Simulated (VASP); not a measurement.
# ZnSn7S16 (a cell with a defect) in VASP: single point with HSE06

Aim: the single point of ZnSn7S16 (a cell with a defect) with HSE06.

Everything below comes from runs of VASP 6.6.1. Logs are shortened: lines on timing, memory, paths and dates and some standing lists are left out, and cuts for length are marked.

### 1 The cell of the first run

The cell holds a defect, 24 atoms: a = 7.301 Å, b = 7.301 Å, c = 12.166 Å, α = 90.00°, β = 90.00°, γ = 120.00°.

### 2 Single point, HSE06

Input file POSCAR:

```
ZnSn7S16
1.0
    7.3014636034      0.0000000000      0.0000000000
   -3.6507318017      6.3232529654      0.0000000000
    0.0000000000      0.0000000000     12.1658001174
Sn S Zn
7 16 1
Direct
    0.0143204226      0.0266449604      0.0632540981
   -0.0224038708     -0.0336839139      0.4424773819
   -0.0035080025      0.4926343133      0.0591260618
   -0.0126674898      0.4727535853      0.4323673021
    0.5129716199      0.0263464167      0.0625999060
    0.4899848563     -0.0332646681      0.4431696344
    0.5139960856      0.5272838606      0.0685998142
    0.1787123521      0.3555833929      0.1936536697
    0.3097030533      0.1201415128      0.2939105300
    0.1746607874      0.3082271828      0.5314829495
    0.3586452968      0.2159315049      0.9457934317
    0.1843061568      0.8672281772      0.2003003088
    0.3333347402      0.6452513212      0.3133088333
    0.1428031483      0.7860653437      0.5583347684
    0.3300131373      0.6951295333      0.9527661224
    0.6763493247      0.3538728608      0.1931796216
    0.8235832700      0.1467622944      0.3097047790
    0.6386499785      0.3067892649      0.5348877851
    0.8401875935      0.1792004023      0.9364456249
    0.6768414829      0.8535038300      0.1893292230
    0.8120275205      0.6442898905      0.3137492907
    0.6637971522      0.8259025333      0.5676952706
    0.8657328009      0.6954875422      0.9532691763
    0.5100656746      0.5125112800      0.4508039708
```

Input file INCAR.step1:

```
SYSTEM = ZnSn7S16
ALGO     = Normal         ! electronic algorithm
EDIFF    = 1E-5           ! SCF threshold, eV
ENCUT    = 520            ! plane-wave cutoff, eV
GGA      = PE             ! functional
ISIF     = 2              ! what is computed and relaxed
ISMEAR   = -1             ! smearing method
LASPH    = .True.         ! aspherical terms in the spheres
LCHARG   = .False.        ! write CHGCAR
LREAL    = Auto         
LUSENCCL = .False.      
LWAVE    = .True.         ! write WAVECAR
NBANDS   = 121            ! bands
NELM     = 100            ! most SCF steps
PREC     = Accurate       ! precision mode
SIGMA    = 0.01           ! smearing width, eV
```

Input file INCAR.step2:

```
SYSTEM = ZnSn7S16
ALGO     = Normal         ! electronic algorithm
EDIFF    = 1E-7           ! SCF threshold, eV
ENCUT    = 520            ! plane-wave cutoff, eV
GGA      = PE             ! functional
HFSCREEN = 0.2079         ! screening, 1/A
ISIF     = 2              ! what is computed and relaxed
ISMEAR   = -1             ! smearing method
ISTART   = 1            
LASPH    = .True.         ! aspherical terms in the spheres
LCHARG   = .False.        ! write CHGCAR
LHFCALC  = .True.         ! exact exchange
LREAL    = Auto         
LUSENCCL = .False.      
LWAVE    = .False.        ! write WAVECAR
NBANDS   = 121            ! bands
NELM     = 100            ! most SCF steps
PREC     = Accurate       ! precision mode
PRECFOCK = Fast         
SIGMA    = 0.01           ! smearing width, eV
```

Input file KPOINTS:

```
k-points
0
Gamma
  1 1 1
  0 0 0
```

Potentials or basis: VASP PAW PBE potentials, release 64 (Sn_d, S, Zn).

Command:

```console
$ cat potpaw_PBE.64/Sn_d/POTCAR potpaw_PBE.64/S/POTCAR potpaw_PBE.64/Zn/POTCAR > POTCAR
$ cp INCAR.step1 INCAR
$ mpirun -np 1 vasp_gam > vasp.out
$ cp INCAR.step2 INCAR
$ mpirun -np 1 vasp_gam > vasp.out
```

OUTCAR:

```text
SYSTEM = ZnSn7S16
   EDIFF = 1E-7
   ENCUT = 520
   GGA = PE
   HFSCREEN = 0.2079
   ISIF = 2
   ISMEAR = -1
   ISTART = 1
   LASPH = .True.
   LHFCALC = .True.
   LREAL = Auto
   NELM = 100
   PREC = Accurate
   PRECFOCK = Fast

 ion  position               nearest neighbor table
   1  0.014  0.027  0.063-  23 2.49  19 2.58  11 2.61   8 2.62  20 2.63  12 2.67   3 3.47   5 3.64
                             7 3.65   7 3.65   5 3.66
   2  0.978  0.966  0.442-  10 2.43  22 2.50  21 2.57  14 2.60  17 2.66   9 2.77  24 3.37   6 3.56
                             4 3.64   4 3.66   6 3.74
   3  0.996  0.493  0.059-  19 2.48  23 2.49  15 2.49   8 2.60  16 2.60  12 2.93   5 3.47   1 3.47
                             7 3.66   7 3.66
   4  0.987  0.473  0.432-  14 2.50  10 2.53  18 2.53  17 2.54  13 2.62  21 2.63   6 3.64   2 3.64
                             2 3.66   6 3.67
   5  0.513  0.026  0.063-  15 2.49  19 2.58  11 2.60  16 2.61  20 2.63  12 2.67   3 3.47   1 3.64
                             7 3.65   7 3.65   1 3.66
   6  0.490  0.967  0.443-  18 2.43  22 2.50  13 2.57  14 2.60  17 2.66   9 2.79  24 3.39   2 3.56
                             4 3.64   4 3.67   2 3.74
   7  0.514  0.527  0.069-  11 2.47  20 2.53  16 2.61   8 2.61  23 2.63  15 2.63   5 3.65   1 3.65
                             1 3.65   5 3.65   3 3.66   3 3.66
   8  0.179  0.356  0.194-  13 2.34   3 2.60   7 2.61   1 2.62   9 2.65  17 2.66
   9  0.310  0.120  0.294-  12 1.96   8 2.65  16 2.65   2 2.77   6 2.79
  10  0.175  0.308  0.531-  24 2.35   2 2.43   4 2.53
  11  0.359  0.216  0.946-   7 2.47   5 2.60   1 2.61
  12  0.184  0.867  0.200-   9 1.96   1 2.67   5 2.67  13 2.73  21 2.74   3 2.93
  13  0.333  0.645  0.313-   8 2.34   6 2.57  24 2.58   4 2.62  20 2.66  12 2.73
  14  0.143  0.786  0.558-   4 2.50   2 2.60   6 2.60
  15  0.330  0.695  0.953-   5 2.49   3 2.49   7 2.63
  16  0.676  0.354  0.193-  21 2.35   3 2.60   7 2.61   5 2.61   9 2.65  17 2.66
  17  0.824  0.147  0.310-  20 2.36   4 2.54  16 2.66   8 2.66   2 2.66   6 2.66
  18  0.639  0.307  0.535-  24 2.37   6 2.43   4 2.53
  19  0.840  0.179  0.936-   3 2.48   5 2.58   1 2.58
  20  0.677  0.854  0.189-  17 2.36   7 2.53   1 2.63   5 2.63  13 2.66  21 2.67
  21  0.812  0.644  0.314-  16 2.35  24 2.54   2 2.57   4 2.63  20 2.67  12 2.74
  22  0.664  0.826  0.568-  24 2.44   6 2.50   2 2.50
  23  0.866  0.695  0.953-   3 2.49   1 2.49   7 2.63
  24  0.510  0.513  0.451-  10 2.35  18 2.37  22 2.44  21 2.54  13 2.58   2 3.37   6 3.39

  LATTYP: Found a hexagonal cell.
 ALAT       =     7.3014636034
 C/A-ratio  =     1.6662138960

  Lattice vectors:

 A1 = (   7.3014636034,   0.0000000000,   0.0000000000)
 A2 = (  -3.6507318017,   6.3232529654,   0.0000000000)
 A3 = (   0.0000000000,   0.0000000000,  12.1658001174)

Analysis of symmetry for initial positions (statically):
=====================================================================
 Subroutine PRICEL returns:
 Original cell was already a primitive cell.

 Routine SETGRP: Setting up the symmetry group for a
 hexagonal supercell.

 Subroutine GETGRP returns: Found  1 space group operations
 (whereof  1 operations were pure point group operations)
 out of a pool of 24 trial point group operations.

The static configuration has the point symmetry C_1 .

Analysis of symmetry for dynamics (positions and initial velocities):
=====================================================================
 Subroutine PRICEL returns:
 Original cell was already a primitive cell.

 Routine SETGRP: Setting up the symmetry group for a
 hexagonal supercell.

 Subroutine GETGRP returns: Found  1 space group operations
 (whereof  1 operations were pure point group operations)
 out of a pool of 24 trial point group operations.

The dynamic configuration has the point symmetry C_1 .

 Subroutine INISYM returns: Found  1 space group operations
 (whereof  1 operations are pure point group operations),
 and found     1 'primitive' translations

----------------------------------------------------------------------------------------

                                     Primitive cell

  volume of cell :     561.6828

  direct lattice vectors                    reciprocal lattice vectors
     7.301463603  0.000000000  0.000000000     0.136958842  0.079073224 -0.000000000
    -3.650731802  6.323252965  0.000000000     0.000000000  0.158146449  0.000000000
     0.000000000  0.000000000 12.165800117     0.000000000 -0.000000000  0.082197635

  length of vectors
     7.301463603  7.301463603 12.165800117     0.158146449  0.158146449  0.082197635

  position of ions in fractional coordinates (direct lattice)
     0.014320423  0.026644960  0.063254098
     0.977596129  0.966316086  0.442477382
     0.996491998  0.492634313  0.059126062
     0.987332510  0.472753585  0.432367302
     0.512971620  0.026346417  0.062599906
     0.489984856  0.966735332  0.443169634
[... 16 lines left out ...]
     0.865732801  0.695487542  0.953269176
     0.510065675  0.512511280  0.450803971

  ion indices of the primitive-cell ions
   primitive index   ion index
                 1           1
                 2           2
                 3           3
                 4           4
                 5           5
                 6           6
[... 16 lines left out ...]
                23          23
                24          24

----------------------------------------------------------------------------------------

 KPOINTS: k-points

Automatic generation of k-mesh.
 Grid dimensions read from file:
 generate k-points for:    1    1    1

 Generating k-lattice:

  Cartesian coordinates                     Fractional coordinates (reciprocal lattice)
     0.136958842  0.079073224 -0.000000000     1.000000000  0.000000000  0.000000000
     0.000000000  0.158146449  0.000000000     0.000000000  1.000000000  0.000000000
     0.000000000 -0.000000000  0.082197635     0.000000000  0.000000000  1.000000000

  Length of vectors
     0.158146449  0.158146449  0.082197635

  Shift w.r.t. Gamma in fractional coordinates (k-lattice)
     0.000000000  0.000000000  0.000000000

 Subroutine IBZKPT returns following result:
 ===========================================

 Found      1 irreducible k-points:

 Following reciprocal coordinates:
            Coordinates               Weight
  0.000000  0.000000  0.000000      1.000000
   k-points           NKPTS =      1   k-points in BZ     NKDIM =      1   number of bands    NBANDS=    121
   number of dos      NEDOS =    301   number of ions     NIONS =     24
   total plane-waves  NPLWV = 262440
   dimension x,y,z NGX =    54 NGY =   54 NGZ =   90
   dimension x,y,z NGXF=   108 NGYF=  108 NGZF=  180
   ions per type =               7  16   1
   NGX,Y,Z   is equivalent  to a cutoff of  12.30, 12.30, 12.30 a.u.
   NGXF,Y,Z  is equivalent  to a cutoff of  24.59, 24.59, 24.60 a.u.
 SYSTEM =  ZnSn7S16
   PREC   = accura    normal or accurate (medium, high low for compatibility)
   ISTART =      1    job   : 0-new  1-cont  2-samecut
   ICHARG =      0    charge: 1-file 2-atom 10-const
   ISPIN  =      1    spin polarized calculation?
   LNONCOLLINEAR =      F non collinear calculations
   LSORBIT =      F    spin-orbit coupling
   LASPH  =      T    aspherical Exc in radial PAW
   ENCUT  =  520.0 eV  38.22 Ry    6.18 a.u.  13.58 13.58 22.62*2*pi/ulx,y,z
   NELM   =    100;   NELMIN=  2; NELMDL=  0     # of ELM steps
   EDIFF  = 0.1E-06   stopping-criterion for ELM
   LREAL  =      T    real-space projection
   EDIFFG = 0.1E-05   stopping-criterion for IOM
   NSW    =      0    number of steps for IOM
   IBRION =     -1    ionic relax: 0-MD 1-quasi-New 2-CG
   NFREE  =      0    steps in history (QN), initial steepest desc. (CG)
   ISIF   =      2    stress and relaxation
   ISYM   =      3    0-nonsym 1-usesym 2-fastsym
   POTIM  = 0.5000    time-step for ionic-motion
   TEBEG  =    0.0;   TEEND  =   0.0 temperature during run
   PSTRESS=    0.0 pullay stress
   NELECT =     206.0000    total number of electrons
   NUPDOWN=      -1.0000    fix difference up-down
   EMIN   =  10.00;   EMAX   =-10.00  energy-range for DOS
   EFERMI =   0.00;   METHOD = LEGACY
   ISMEAR =    -1;   SIGMA  =   0.01  broadening in eV -4-tet -1-fermi 0-gaus
   EFERMI_NEDOS =   21; number of points for ismear=-14 and -15
   IALGO  =     38    algorithm
   IMIX   =      1    mixing-type and parameters
     AMIX     =   0.40;   BMIX     =  1.00
     AMIX_MAG =   1.60;   BMIX_MAG =  1.00
  volume/ion in A,a.u.               =      23.40       157.93
  Fermi-wavevector in a.u.,A,eV,Ry     =   1.171836  2.214449 18.683516  1.373200
  Thomas-Fermi vector in A             =   2.308274
   LORBIT       =      0    0 simple, 1 ext, 2 COOP (PROOUT), +10 PAW based schemes
   GGA     = PE    functional components
   LHFCALC =     T    Hartree Fock is set to
   PRECFOCK=fast      Normal, Fast or Accurate (Low or Medium for compatibility)
   ENCUT4O =  -1.0   cutoff for four orbital integrals eV
   NKREDX  =     1    reduce k-point grid by
   NKREDY  =     1    reduce k-point grid by
   NKREDZ  =     1    reduce k-point grid by
   AEXX    =    0.2500 exact exchange contribution
   HFSCREEN=    0.2079 screening length (either q_TF or 0.3 A-1)
   HFSCREENC=   0.2079 screening length for correlation (either q_TF or 0.3 A-1)
   ENCUTFOCK=  -1.0 apply spherical cutoff to Coloumb kernel
   IVDW    =     0    specifies the selected vdW correction
   LEPSILON=     F    determine dielectric tensor
   LRPA    =     F    only Hartree local field effects (RPA)
 non-spin polarized calculation
  energy-cutoff  :      520.00
  volume of cell :      561.68
 maximum number of plane-waves:      7586
 NGX is ok and might be reduce to    54
  NGX = 28; NGY = 28; NGZ = 48

 number of electron     206.0000012 magnetization

 Free energy of the ion-electron system (eV)
  ---------------------------------------------------
  ext. energy  EPLUGINS =         0.00000000
  ---------------------------------------------------
  free energy    TOTEN  =      -116.58011783 eV

  energy without entropy =     -116.58011783  energy(sigma->0) =     -116.58011783

 E-fermi :   4.4108     XC(G=0):  -7.4924

 val. band max:        4.1636670088   @ k =   0.0000   0.0000   0.0000
 cond. band min:       5.9394000799   @ k =   0.0000   0.0000   0.0000
 fundamental gap:      1.7757330710
 Fermi energy:         4.4107599677

 k-point     1 :       0.0000    0.0000    0.0000
  band No.  band energies     occupation
      1     -19.9759      2.00000
      2     -19.9208      2.00000
      3     -19.8589      2.00000
      4     -19.8489      2.00000
      5     -19.7889      2.00000
      6     -19.5852      2.00000
[... 107 lines left out ...]
    114       8.7694      0.00000
    115       8.8247      0.00000
 [bands above 115 left out]

------------------------ aborting loop because EDIFF is reached ----------------------------------------

  FORCE on cell =-STRESS in cart. coord.  units (eV):
  Direction    XX          YY          ZZ          XY          YZ          ZX
  --------------------------------------------------------------------------------------
  -------------------------------------------------------------------------------------
  Total       41.5978157     36.6819196     -1.8384699     -0.0372643     -1.0656601      0.0062993
  in kB      118.6560676    104.6336751     -5.2441602     -0.1062949     -3.0397518      0.0179684
  external PRESSURE =      72.6818608 kB  Pullay stress =       0.0000000 kB

 VOLUME and BASIS-vectors are now :
 -----------------------------------------------------------------------------
  energy-cutoff  :      520.00
  volume of cell :      561.68
      direct lattice vectors                 reciprocal lattice vectors
     7.301463603  0.000000000  0.000000000     0.136958842  0.079073224 -0.000000000
    -3.650731802  6.323252965  0.000000000     0.000000000  0.158146449  0.000000000
     0.000000000  0.000000000 12.165800117     0.000000000 -0.000000000  0.082197635

 POSITION                                       TOTAL-FORCE (eV/Angst)
 -----------------------------------------------------------------------------------
      0.00729      0.16848      0.76954        -0.045456     -0.011930      0.054048
      3.61012      6.11026      5.38309        -0.090895      0.000535      0.126499
      5.47737      3.11505      0.71932        -0.000131     -0.140228     -0.077185
      5.48308      2.98934      5.26009         0.010024     -0.067691      0.066018
      3.64926      0.16660      0.76158         0.042981     -0.012733      0.044919
      0.04832      6.11291      5.39151         0.088260     -0.008375      0.121356
[... 16 lines left out ...]
      3.78208      4.39774     11.59728        -0.011111      0.034774      0.099539
      1.85318      3.24074      5.48439        -0.001842      0.059712      0.039026
 -----------------------------------------------------------------------------------
    total drift:                               -0.006931     -0.024817      0.016434

  FREE ENERGIE OF THE ION-ELECTRON SYSTEM (eV)
  ---------------------------------------------------
  free  energy   TOTEN  =      -116.5801178293 eV

  energy  without entropy=     -116.5801178293  energy(sigma->0) =     -116.58011783
```

Wall time 5 min (1 × NVIDIA H100 80GB with 1 thread of Intel Xeon Platinum 8481C at 2.70GHz (Sapphire Rapids), shared host); peak memory 1.4 GiB.

What came out:

| Property | Result |
| --- | --- |
| Free energy | -116.5801 eV |
| Pressure | 7.3 GPa |
| Largest force | 0.743 eV/Å |

Forces on the atoms (eV/Å):
```
Sn  -0.045 -0.012  0.054
Sn  -0.091  0.001  0.126
Sn   0.000 -0.140 -0.077
Sn   0.010 -0.068  0.066
Sn   0.043 -0.013  0.045
Sn   0.088 -0.008  0.121
Sn   0.005  0.004  0.086
S   -0.088 -0.025 -0.570
S    0.006 -0.737 -0.094
S   -0.246 -0.211  0.020
S   -0.001 -0.026  0.121
S   -0.002  0.698 -0.126
S   -0.127  0.172  0.410
S    0.007  0.053 -0.180
S    0.013  0.039  0.103
S    0.088 -0.022 -0.569
S    0.005  0.107  0.440
S    0.229 -0.201 -0.001
S   -0.005  0.035  0.151
S   -0.002 -0.122 -0.553
S    0.126  0.174  0.400
S    0.000  0.208 -0.113
S   -0.011  0.035  0.100
Zn  -0.002  0.060  0.039
```

Stress tensor (GPa, compression positive):
```
11.87 -0.01  0.00
-0.01 10.46 -0.30
 0.00 -0.30 -0.52
```

Caveat: the k points lie up to 0.99 Å⁻¹ apart, too coarse for converged energies, forces and pressures; the PAW data sets were made with another functional, which shifts forces and pressure a little; spin-orbit coupling is left out, which moves the levels of the heavy elements.
